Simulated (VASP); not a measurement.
# SnSeS (P3m1) in VASP: further runs

SnSeS is run at these levels: PBEsol; tasks: single point.

All numbers are computed with VASP 6.6.1; they aren't measurements. Logs are shortened: lines on timing, memory, paths and dates and some standing lists are left out, and cuts for length are marked.

## 1. The cell of the first run

The structure is trigonal, space group P3m1 (No. 156). Conventional cell: a = 3.459 Å, b = 3.459 Å, c = 6.109 Å, α = 90.00°, β = 90.00°, γ = 120.00°. Sn (site symmetry 3m) has 3 S at 2.43 Å and 3 Se at 2.51 Å within 3.2 Å. Within 3.3 Å of Se (site symmetry 3m) lie 3 Sn at 2.51 Å. S (site symmetry 3m) has 3 Sn at 2.43 Å within 3.2 Å.

## 2. Single point, PBEsol (strain -0.080 along x and y, -0.040 along z)

Contents of INCAR:

```
ALGO = Normal ; EDIFF = 1E-6
ENCUT = 500 ; GGA = PS
GGA_COMPAT = F ; ISIF = 2
ISMEAR = 0 ; LASPH = T
LCHARG = F ; LREAL = F
LWAVE = F ; NBANDS = 20
NELM = 120 ; PREC = Accurate
SIGMA = 0.05
```

Contents of KPOINTS:

```
k-points
0
Gamma
  9 9 4
```

Contents of POSCAR:

```
SnSeS
1.0
    3.4593864932      0.0000000000      0.0000000000
   -1.7296932466      2.9959165846      0.0000000000
    0.0000000000      0.0000000000      6.1094640096
Sn Se S
1 1 1
Direct
    0.3333333333      0.6666666667      0.0076460600
    0.0000000000      0.0000000000      0.7577104000
    0.6666666667      0.3333333333      0.2346445400
```

Potentials or basis: VASP PAW PBE potentials, release 64 (Sn_d, Se, S).

Launch:

```
$ cat potpaw_PBE.64/Sn_d/POTCAR potpaw_PBE.64/Se/POTCAR potpaw_PBE.64/S/POTCAR > POTCAR
$ mpirun -np 1 vasp_std > vasp.out
```

OUTCAR:

```text
EDIFF = 1E-6
   ENCUT = 500
   GGA = PS
   ISIF = 2
   ISMEAR = 0
   LASPH = T
   LREAL = F
   NELM = 120
   PREC = Accurate

 ion  position               nearest neighbor table
   1  0.333  0.667  0.008-   3 2.43   3 2.43   3 2.43   2 2.51   2 2.51   2 2.51
   2  0.000  0.000  0.758-   1 2.51   1 2.51   1 2.51
   3  0.667  0.333  0.235-   1 2.43   1 2.43   1 2.43

  LATTYP: Found a hexagonal cell.
 ALAT       =     3.4593864932
 C/A-ratio  =     1.7660541896

  Lattice vectors:

 A1 = (   3.4593864932,   0.0000000000,   0.0000000000)
 A2 = (  -1.7296932466,   2.9959165846,   0.0000000000)
 A3 = (   0.0000000000,   0.0000000000,   6.1094640096)

Analysis of symmetry for initial positions (statically):
=====================================================================
 Subroutine PRICEL returns:
 Original cell was already a primitive cell.

 Routine SETGRP: Setting up the symmetry group for a
 hexagonal supercell.

 Subroutine GETGRP returns: Found  6 space group operations
 (whereof  6 operations were pure point group operations)
 out of a pool of 24 trial point group operations.

The static configuration has the point symmetry C_3v.

Analysis of symmetry for dynamics (positions and initial velocities):
=====================================================================
 Subroutine PRICEL returns:
 Original cell was already a primitive cell.

 Routine SETGRP: Setting up the symmetry group for a
 hexagonal supercell.

 Subroutine GETGRP returns: Found  6 space group operations
 (whereof  6 operations were pure point group operations)
 out of a pool of 24 trial point group operations.

The dynamic configuration has the point symmetry C_3v.

 Subroutine INISYM returns: Found  6 space group operations
 (whereof  6 operations are pure point group operations),
 and found     1 'primitive' translations

----------------------------------------------------------------------------------------

                                     Primitive cell

  volume of cell :      63.3187

  direct lattice vectors                    reciprocal lattice vectors
     3.459386493  0.000000000  0.000000000     0.289068597  0.166893832  0.000000000
    -1.729693247  2.995916585  0.000000000     0.000000000  0.333787665  0.000000000
     0.000000000  0.000000000  6.109464010     0.000000000  0.000000000  0.163680480

  length of vectors
     3.459386493  3.459386493  6.109464010     0.333787665  0.333787665  0.163680480

  position of ions in fractional coordinates (direct lattice)
     0.333333333  0.666666667  0.007646060
     0.000000000  0.000000000  0.757710400
     0.666666667  0.333333333  0.234644540

  ion indices of the primitive-cell ions
   primitive index   ion index
                 1           1
                 2           2
                 3           3

----------------------------------------------------------------------------------------

 KPOINTS: k-points

Automatic generation of k-mesh.
 Grid dimensions read from file:
 generate k-points for:    9    9    4

 Generating k-lattice:

  Cartesian coordinates                     Fractional coordinates (reciprocal lattice)
     0.032118733  0.018543759  0.000000000     0.111111111 -0.000000000  0.000000000
     0.000000000  0.037087518  0.000000000     0.000000000  0.111111111  0.000000000
     0.000000000  0.000000000  0.040920120     0.000000000  0.000000000  0.250000000

  Length of vectors
     0.037087518  0.037087518  0.040920120

  Shift w.r.t. Gamma in fractional coordinates (k-lattice)
     0.000000000  0.000000000  0.000000000

 Subroutine IBZKPT returns following result:
 ===========================================

 Found     43 irreducible k-points:

 Following reciprocal coordinates:
            Coordinates               Weight
  0.000000  0.000000  0.000000      1.000000
  0.111111 -0.000000  0.000000      6.000000
  0.222222 -0.000000  0.000000      6.000000
  0.333333  0.000000  0.000000      6.000000
  0.444444 -0.000000  0.000000      6.000000
  0.111111  0.111111  0.000000      6.000000
[... 16 lines left out ...]
  0.222222  0.111111  0.250000     12.000000
 -0.111111  0.333333  0.250000     12.000000
 [... further k-points ...]
   k-points           NKPTS =     43   k-points in BZ     NKDIM =     43   number of bands    NBANDS=     20
   number of dos      NEDOS =    301   number of ions     NIONS =      3
   total plane-waves  NPLWV =  37632
   dimension x,y,z NGX =    28 NGY =   28 NGZ =   48
   dimension x,y,z NGXF=    56 NGYF=   56 NGZF=   96
   ions per type =               1   1   1
   NGX,Y,Z   is equivalent  to a cutoff of  13.46, 13.46, 13.06 a.u.
   NGXF,Y,Z  is equivalent  to a cutoff of  26.91, 26.91, 26.12 a.u.
 SYSTEM =  unknown system
   PREC   = accura    normal or accurate (medium, high low for compatibility)
   ISTART =      0    job   : 0-new  1-cont  2-samecut
   ICHARG =      2    charge: 1-file 2-atom 10-const
   ISPIN  =      1    spin polarized calculation?
   LNONCOLLINEAR =      F non collinear calculations
   LSORBIT =      F    spin-orbit coupling
   LASPH  =      T    aspherical Exc in radial PAW
   ENCUT  =  500.0 eV  36.75 Ry    6.06 a.u.   6.31  6.31 11.14*2*pi/ulx,y,z
   NELM   =    120;   NELMIN=  2; NELMDL= -5     # of ELM steps
   EDIFF  = 0.1E-05   stopping-criterion for ELM
   LREAL  =      F    real-space projection
   EDIFFG = 0.1E-04   stopping-criterion for IOM
   NSW    =      0    number of steps for IOM
   IBRION =     -1    ionic relax: 0-MD 1-quasi-New 2-CG
   NFREE  =      0    steps in history (QN), initial steepest desc. (CG)
   ISIF   =      2    stress and relaxation
   ISYM   =      2    0-nonsym 1-usesym 2-fastsym
   POTIM  = 0.5000    time-step for ionic-motion
   TEBEG  =    0.0;   TEEND  =   0.0 temperature during run
   PSTRESS=    0.0 pullay stress
   NELECT =      26.0000    total number of electrons
   NUPDOWN=      -1.0000    fix difference up-down
   EMIN   =  10.00;   EMAX   =-10.00  energy-range for DOS
   EFERMI =   0.00;   METHOD = LEGACY
   ISMEAR =     0;   SIGMA  =   0.05  broadening in eV -4-tet -1-fermi 0-gaus
   EFERMI_NEDOS =   21; number of points for ismear=-14 and -15
   IALGO  =     38    algorithm
   IMIX   =      4    mixing-type and parameters
     AMIX     =   0.40;   BMIX     =  1.00
     AMIX_MAG =   1.60;   BMIX_MAG =  1.00
  volume/ion in A,a.u.               =      21.11       142.43
  Fermi-wavevector in a.u.,A,eV,Ry     =   1.216808  2.299433 20.145074  1.480621
  Thomas-Fermi vector in A             =   2.352149
   LORBIT       =      0    0 simple, 1 ext, 2 COOP (PROOUT), +10 PAW based schemes
   GGA     = PS    functional components
   LHFCALC =     F    Hartree Fock is set to
   AEXX    =    0.0000 exact exchange contribution
   IVDW    =     0    specifies the selected vdW correction
   LEPSILON=     F    determine dielectric tensor
   LRPA    =     F    only Hartree local field effects (RPA)
 non-spin polarized calculation
 Gauss-broadening in eV      SIGMA  =   0.05
  energy-cutoff  :      500.00
  volume of cell :       63.32
 maximum number of plane-waves:      1624
 NGX is ok and might be reduce to    28
   NGX = 13   NGY = 13   NGZ = 23

 number of electron      25.9999999 magnetization

 Free energy of the ion-electron system (eV)
  ---------------------------------------------------
  ext. energy  EPLUGINS =         0.00000000
  ---------------------------------------------------
  free energy    TOTEN  =       -12.77380935 eV

  energy without entropy =      -12.77380935  energy(sigma->0) =      -12.77380935

 E-fermi :   6.4965     XC(G=0): -10.2661

 val. band max:        6.2290936086   @ k =   0.0000   0.0000   0.5000
 cond. band min:       7.2193603253   @ k =   0.0000   0.4444   0.2500
 fundamental gap:      0.9902667168
 Fermi energy:         6.4964966978

 k-point     1 :       0.0000    0.0000    0.0000
  band No.  band energies     occupation
      1     -15.3644      2.00000
      2     -15.3644      2.00000
      3     -15.2740      2.00000
      4     -15.2244      2.00000
      5     -15.2244      2.00000
      6      -9.5248      2.00000
[... 12 lines left out ...]
     19      15.3693      0.00000
     20      15.3693      0.00000

 k-point     2 :       0.1111   -0.0000    0.0000
  band No.  band energies     occupation
      1     -15.3809      2.00000
      2     -15.3515      2.00000
      3     -15.2633      2.00000
      4     -15.2346      2.00000
      5     -15.2234      2.00000
      6      -9.3514      2.00000
[... 12 lines left out ...]
     19      14.4040      0.00000
     20      15.5525      0.00000

 k-point     3 :       0.2222   -0.0000    0.0000
  band No.  band energies     occupation
      1     -15.4279      2.00000
      2     -15.3243      2.00000
      3     -15.2634      2.00000
      4     -15.2278      2.00000
      5     -15.2150      2.00000
      6      -8.8398      2.00000
[... 12 lines left out ...]
     19      14.6046      0.00000
     20      15.5460      0.00000

 k-point     4 :       0.3333    0.0000    0.0000
  band No.  band energies     occupation
      1     -15.4850      2.00000
      2     -15.3071      2.00000
      3     -15.2860      2.00000
      4     -15.1930      2.00000
      5     -15.1910      2.00000
      6      -8.0403      2.00000
[... 12 lines left out ...]
     19      15.1233      0.00000
     20      15.8661      0.00000

 k-point     5 :       0.4444   -0.0000    0.0000
  band No.  band energies     occupation
      1     -15.5229      2.00000
      2     -15.3032      2.00000
      3     -15.3000      2.00000
      4     -15.1702      2.00000
      5     -15.1676      2.00000
      6      -7.1661      2.00000
[... 12 lines left out ...]
     19      15.6311      0.00000
     20      16.4418      0.00000

 k-point     6 :       0.1111    0.1111    0.0000
  band No.  band energies     occupation
      1     -15.4076      2.00000
      2     -15.3382      2.00000
      3     -15.2498      2.00000
      4     -15.2455      2.00000
      5     -15.2162      2.00000
      6      -9.0080      2.00000
[... 12 lines left out ...]
     19      14.1787      0.00000
     20      15.2191      0.00000

 k-point     7 :       0.2222    0.1111    0.0000
  band No.  band energies     occupation
      1     -15.4522      2.00000
      2     -15.3255      2.00000
      3     -15.2691      2.00000
      4     -15.2253      2.00000
      5     -15.1899      2.00000
      6      -8.3452      2.00000
[... 12 lines left out ...]
     19      14.0297      0.00000
     20      15.7722      0.00000
[... 277 lines left out ...]
 k-point    20 :       0.4444   -0.0000    0.2500
  band No.  band energies     occupation
      1     -15.5230      2.00000
      2     -15.3032      2.00000
      3     -15.3001      2.00000
      4     -15.1701      2.00000
      5     -15.1676      2.00000
      6      -7.1316      2.00000
[... 12 lines left out ...]
     19      15.8075      0.00000
     20      17.7612      0.00000

 k-point    21 :       0.0000    0.4444    0.2500
  band No.  band energies     occupation
      1     -15.5231      2.00000
      2     -15.3032      2.00000
      3     -15.3001      2.00000
      4     -15.1701      2.00000
      5     -15.1676      2.00000
      6      -7.1272      2.00000
[... 12 lines left out ...]
     19      15.3000      0.00000
     20      17.6742      0.00000

 k-point    22 :       0.1111    0.1111    0.2500
  band No.  band energies     occupation
      1     -15.4077      2.00000
      2     -15.3382      2.00000
      3     -15.2498      2.00000
      4     -15.2454      2.00000
      5     -15.2162      2.00000
      6      -8.9597      2.00000
[... 12 lines left out ...]
     19      14.4128      0.00000
     20      15.1322      0.00000

 k-point    23 :       0.2222    0.1111    0.2500
  band No.  band energies     occupation
      1     -15.4523      2.00000
      2     -15.3255      2.00000
      3     -15.2691      2.00000
      4     -15.2252      2.00000
      5     -15.1898      2.00000
      6      -8.2995      2.00000
[... 12 lines left out ...]
     19      14.4837      0.00000
     20      16.0098      0.00000

 k-point    24 :      -0.1111    0.3333    0.2500
  band No.  band energies     occupation
      1     -15.4523      2.00000
      2     -15.3256      2.00000
      3     -15.2691      2.00000
      4     -15.2252      2.00000
      5     -15.1898      2.00000
      6      -8.2975      2.00000
[... 12 lines left out ...]
     19      14.1695      0.00000
     20      15.6048      0.00000

 [... further k-points ...]

------------------------ aborting loop because EDIFF is reached ----------------------------------------

  FORCE on cell =-STRESS in cart. coord.  units (eV):
  Direction    XX          YY          ZZ          XY          YZ          ZX
  --------------------------------------------------------------------------------------
  -------------------------------------------------------------------------------------
  Total        9.2738757      9.2738757      7.4708265      0.0000000      0.0000000     -0.0000000
  in kB      234.6604724    234.6604724    189.0372197      0.0000000      0.0000000     -0.0000000
  external PRESSURE =     219.4527215 kB  Pullay stress =       0.0000000 kB

 VOLUME and BASIS-vectors are now :
 -----------------------------------------------------------------------------
  energy-cutoff  :      500.00
  volume of cell :       63.32
      direct lattice vectors                 reciprocal lattice vectors
     3.459386493  0.000000000  0.000000000     0.289068597  0.166893832  0.000000000
    -1.729693247  2.995916585  0.000000000     0.000000000  0.333787665  0.000000000
     0.000000000  0.000000000  6.109464010     0.000000000  0.000000000  0.163680480

 POSITION                                       TOTAL-FORCE (eV/Angst)
 -----------------------------------------------------------------------------------
     -0.00000      1.99728      0.04671        -0.000000      0.000000      0.220826
      0.00000      0.00000      4.62920        -0.000000      0.000000     -2.582467
      1.72969      0.99864      1.43355         0.000000     -0.000000      2.361641
 -----------------------------------------------------------------------------------
    total drift:                               -0.000000      0.000000      0.000345

  FREE ENERGIE OF THE ION-ELECTRON SYSTEM (eV)
  ---------------------------------------------------
  free  energy   TOTEN  =       -12.7738093523 eV

  energy  without entropy=      -12.7738093523  energy(sigma->0) =      -12.77380935
```

It took 37 s on 1 thread of Intel Xeon 8481C, shared host; peak memory 0.22 GiB.

Results:

| Quantity | Value |
| --- | --- |
| Free energy | -12.7738 eV |
| Pressure | 21.9 GPa |
| Largest force | 2.582 eV/Å |
| Band gap on the k mesh | 0.99 eV (least direct gap 1.70 eV) |

Forces on the atoms (eV/Å):
```
Sn   0.000  0.000  0.221
Se   0.000  0.000 -2.582
S    0.000  0.000  2.362
```

Caveat: the cell differs from its parent crystal (strain -0.080 along x and y, -0.040 along z); the cell stands under pressure; the PAW data sets were made with another functional, which shifts forces and pressure a little; spin-orbit coupling is left out, which moves the levels of the heavy elements; this functional lacks dispersion, which binds layers or chains, so the pressure and a relaxed spacing across them are unreliable.

(Part 1 of 2 ends here.)
